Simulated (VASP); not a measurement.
# GdMg2 (Fd-3m) in VASP: a series of runs, part 2 of 2

VASP 6.6.1. The steps go on from the part before.

### 4 Single point, r2SCAN, collinear spin, antiferromagnetic start

This run uses another cell than the first one, of 26.30 Å³/atom.

Input file POSCAR:

```
GdMg2
1.0
    0.0000000000      4.2892027621      4.2892027621
    4.2892027621      0.0000000000      4.2892027621
    4.2892027621      4.2892027621      0.0000000000
Gd Mg
2 4
Direct
    0.0000000000      0.0000000000      0.0000000000
    0.2500000000      0.2500000000      0.2500000000
    0.6250000000      0.6250000000      0.6250000000
    0.1250000000      0.6250000000      0.6250000000
    0.6250000000      0.6250000000      0.1250000000
    0.6250000000      0.1250000000      0.6250000000
```

Input file INCAR.step1:

```
PREC     = Accurate       # precision mode
ENCUT    = 520            # plane-wave cutoff, eV
ISMEAR   = -1             # smearing method
SIGMA    = 0.05           # smearing width, eV
LREAL    = F              # projectors in reciprocal space
LASPH    = T              # aspherical terms in the spheres
NELM     = 150            # most SCF steps
ISPIN    = 2              # spin polarisation
MAGMOM   = 4.9 -4.9 0 0 0 0 # initial moments
LMAXMIX  = 6              # l up to which the mixer works
NBANDS   = 35             # bands
GGA      = PE             # functional
ALGO     = Normal         # electronic algorithm
EDIFF    = 1E-4           # SCF threshold, eV
LWAVE    = T              # write WAVECAR
LCHARG   = F              # write CHGCAR
```

Input file INCAR.step2:

```
PREC     = Accurate       # precision mode
ENCUT    = 520            # plane-wave cutoff, eV
EDIFF    = 1E-6           # SCF threshold, eV
ISMEAR   = -1             # smearing method
SIGMA    = 0.05           # smearing width, eV
LREAL    = F              # projectors in reciprocal space
LASPH    = T              # aspherical terms in the spheres
NELM     = 150            # most SCF steps
ALGO     = Normal         # electronic algorithm
ISIF     = 2              # what is computed and relaxed
LWAVE    = F              # write WAVECAR
LCHARG   = T              # write CHGCAR
ISPIN    = 2              # spin polarisation
MAGMOM   = 4.9 -4.9 0 0 0 0 # initial moments
LORBIT   = 11             # projections on sites
LMAXMIX  = 6              # l up to which the mixer works
METAGGA  = R2SCAN         # meta-GGA
LMIXTAU  = T            
LELF     = T              # ELF
LVHAR    = T            
NBANDS   = 35             # bands
ISTART   = 1
```

Input file KPOINTS:

```
Automatic mesh
0
Gamma
  5 5 5
```

Potentials or basis: VASP PAW PBE potentials, release 64 (Gd, Mg).

The run is started by

```sh
> cat potpaw_PBE.64/Gd/POTCAR potpaw_PBE.64/Mg/POTCAR > POTCAR
> cp INCAR.step1 INCAR
> mpirun -np 1 vasp_std > vasp.out
> cp INCAR.step2 INCAR
> mpirun -np 1 vasp_std > vasp.out
```

OUTCAR:

```text
PREC = Accurate
   ENCUT = 520
   EDIFF = 1E-6
   ISMEAR = -1
   LREAL = F
   LASPH = T
   NELM = 150
   ISIF = 2
   ISPIN = 2
   LORBIT = 11
   METAGGA = R2SCAN
   ISTART = 1

 ion  position               nearest neighbor table
   1  0.000  0.000  0.000-   3 3.56   5 3.56   6 3.56   3 3.56   4 3.56   5 3.56   3 3.56   4 3.56
                             6 3.56   4 3.56   5 3.56   6 3.56
   2  0.250  0.250  0.250-   4 3.56   5 3.56   6 3.56   3 3.56   4 3.56   6 3.56   3 3.56   4 3.56
                             5 3.56   3 3.56   5 3.56   6 3.56
   3  0.625  0.625  0.625-   4 3.03   5 3.03   6 3.03   5 3.03   6 3.03   4 3.03   1 3.56   2 3.56
                             1 3.56   2 3.56   1 3.56   2 3.56
   4  0.125  0.625  0.625-   3 3.03   5 3.03   6 3.03   3 3.03   5 3.03   6 3.03   2 3.56   1 3.56
                             1 3.56   2 3.56   2 3.56   1 3.56
   5  0.625  0.625  0.125-   3 3.03   3 3.03   4 3.03   6 3.03   6 3.03   4 3.03   1 3.56   2 3.56
                             1 3.56   2 3.56   1 3.56   2 3.56
   6  0.625  0.125  0.625-   3 3.03   5 3.03   3 3.03   4 3.03   5 3.03   4 3.03   2 3.56   1 3.56
                             2 3.56   2 3.56   1 3.56   1 3.56

  LATTYP: Found a face centered cubic cell.
[... 955 lines left out ...]
  external PRESSURE =      -2.3508389 kB  Pullay stress =       0.0000000 kB

 VOLUME and BASIS-vectors are now :
 -----------------------------------------------------------------------------
  energy-cutoff  :      520.00
  volume of cell :      157.82
      direct lattice vectors                 reciprocal lattice vectors
     0.000000000  4.289202762  4.289202762    -0.116571780  0.116571780  0.116571780
     4.289202762  0.000000000  4.289202762     0.116571780 -0.116571780  0.116571780
     4.289202762  4.289202762  0.000000000     0.116571780  0.116571780 -0.116571780

 POSITION                                       TOTAL-FORCE (eV/Angst)
 -----------------------------------------------------------------------------------
      0.00000      0.00000      0.00000        -0.000000     -0.000000     -0.000000
      2.14460      2.14460      2.14460         0.000000      0.000000      0.000000
      5.36150      5.36150      5.36150        -0.000000      0.000000      0.000000
      5.36150      3.21690      3.21690        -0.000000      0.000000      0.000000
      3.21690      3.21690      5.36150        -0.000000      0.000000      0.000000
      3.21690      5.36150      3.21690        -0.000000      0.000000      0.000000
 -----------------------------------------------------------------------------------
    total drift:                               -0.000000      0.000000     -0.000000

  FREE ENERGIE OF THE ION-ELECTRON SYSTEM (eV)
  ---------------------------------------------------
  free  energy   TOTEN  =       -99.2903509909 eV

  energy  without entropy=      -99.2404344122  energy(sigma->0) =      -99.26539270

 total charge

# of ion       s       p       d       f       tot
--------------------------------------------------
    1        2.056   5.615   0.518   6.957  15.146
    2        2.056   5.615   0.518   6.957  15.146
    3        0.203   0.149   0.010   0.000   0.362
    4        0.203   0.149   0.010   0.000   0.362
    5        0.203   0.149   0.010   0.000   0.362
    6        0.203   0.149   0.010   0.000   0.362
--------------------------------------------------
tot          4.925  11.824   1.077  13.915  31.741

 magnetization (x)

# of ion       s       p       d       f       tot
--------------------------------------------------
    1        0.006  -0.123   0.223   6.872   6.978
    2       -0.006   0.123  -0.223  -6.872  -6.978
    3        0.000   0.000   0.000   0.000   0.000
    4        0.000   0.000   0.000   0.000   0.000
    5        0.000   0.000   0.000   0.000   0.000
    6        0.000   0.000   0.000   0.000   0.000
--------------------------------------------------
tot          0.000   0.000   0.000   0.000   0.000
```

OUTCAR.step1:

```text
PREC = Accurate
   ENCUT = 520
   ISMEAR = -1
   LREAL = F
   LASPH = T
[... 990 lines left out ...]
      5.36150      5.36150      5.36150         0.000000      0.000000     -0.000000
      5.36150      3.21690      3.21690         0.000000      0.000000     -0.000000
      3.21690      3.21690      5.36150         0.000000      0.000000     -0.000000
      3.21690      5.36150      3.21690         0.000000      0.000000     -0.000000
 -----------------------------------------------------------------------------------
    total drift:                               -0.000000      0.000000     -0.000000

  FREE ENERGIE OF THE ION-ELECTRON SYSTEM (eV)
  ---------------------------------------------------
  free  energy   TOTEN  =       -30.0264868676 eV

  energy  without entropy=      -29.9606684009  energy(sigma->0) =      -29.99357763
```

OSZICAR.step1:

```text
N       E                     dE             d eps       ncg     rms          rms(c)
DAV:   1     0.345307811199E+03    0.34531E+03   -0.14040E+04  1819   0.512E+03
DAV:   2     0.826155188233E+02   -0.26269E+03   -0.22942E+03  2166   0.485E+02
DAV:   3    -0.101332948540E+02   -0.92749E+02   -0.88570E+02  2093   0.204E+02
DAV:   4    -0.224706789685E+02   -0.12337E+02   -0.12135E+02  2745   0.726E+01
[... 17 lines left out ...]
DAV:  22    -0.300343019442E+02    0.21031E-01   -0.20550E-02  2432   0.198E+00    0.139E+01
DAV:  23    -0.300275207223E+02    0.67812E-02   -0.11666E-02  2592   0.154E+00    0.523E+00
DAV:  24    -0.300262673063E+02    0.12534E-02   -0.62173E-03  2544   0.111E+00    0.360E+00
DAV:  25    -0.300264276532E+02   -0.16035E-03   -0.27037E-03  2466   0.563E-01    0.367E+00
DAV:  26    -0.300264868676E+02   -0.59214E-04   -0.47992E-04  1794   0.161E-01
   1 F= -.30026487E+02 E0= -.29993578E+02  d E =-.658185E-01  mag=     0.0000
```

Run time: 24 min. Hardware: 1 thread of Intel Xeon 6975P-C (Granite Rapids), shared host; peak memory 0.51 GiB.

What came out:

| Property | Result |
| --- | --- |
| Free energy | -99.2904 eV |
| Pressure | -0.2 GPa |
| Band gap on the k mesh | zero (filled and empty bands overlap) |
| Net moment | 0.00 μB per cell |
| Site moments | Gd +6.98, -6.98; Mg +0.00 μB |
| Valence electrons inside the program's atomic spheres | Gd 15.15; Mg 0.36 |

Caveat: the antiferromagnetic order is the one typed at the start, and another may lie lower; the PAW data sets were made with another functional, which shifts forces and pressure a little; spin-orbit coupling is left out, which moves the levels of the heavy elements; semilocal functionals describe open f shells poorly, which spoils levels, moments and volumes. The state reached can hang on the start; a lower one may exist.

### 5 The runs side by side

| cell | gap on the mesh (eV) | pressure (GPa) | moment (μB) |
| --- | --- | --- | --- |
| a = 5.943 Å, angles 60.0°, 6 atoms | none | 2.6 | 0.00 |
| a = 6.005 Å, angles 60.0°, 6 atoms | none | 1.1 | 0.00 |
| a = 6.066 Å, angles 60.0°, 6 atoms | none | -0.2 | 0.00 |

Alike in all rows: task single point; level r2SCAN; potentials or basis VASP PAW PBE potentials, release 64 (Gd, Mg); spin collinear, antiferromagnetic start; k mesh 5 × 5 × 5; cutoff (eV) 520; smearing fermi-dirac 0.05 eV.

Caveats: the antiferromagnetic order is the one typed at the start, and another may lie lower; the PAW data sets were made with another functional, which shifts forces and pressure a little; spin-orbit coupling is left out, which moves the levels of the heavy elements; semilocal functionals describe open f shells poorly, which spoils levels, moments and volumes.

Total energies depend on the potentials used, so only differences within one code and one set of settings carry meaning.
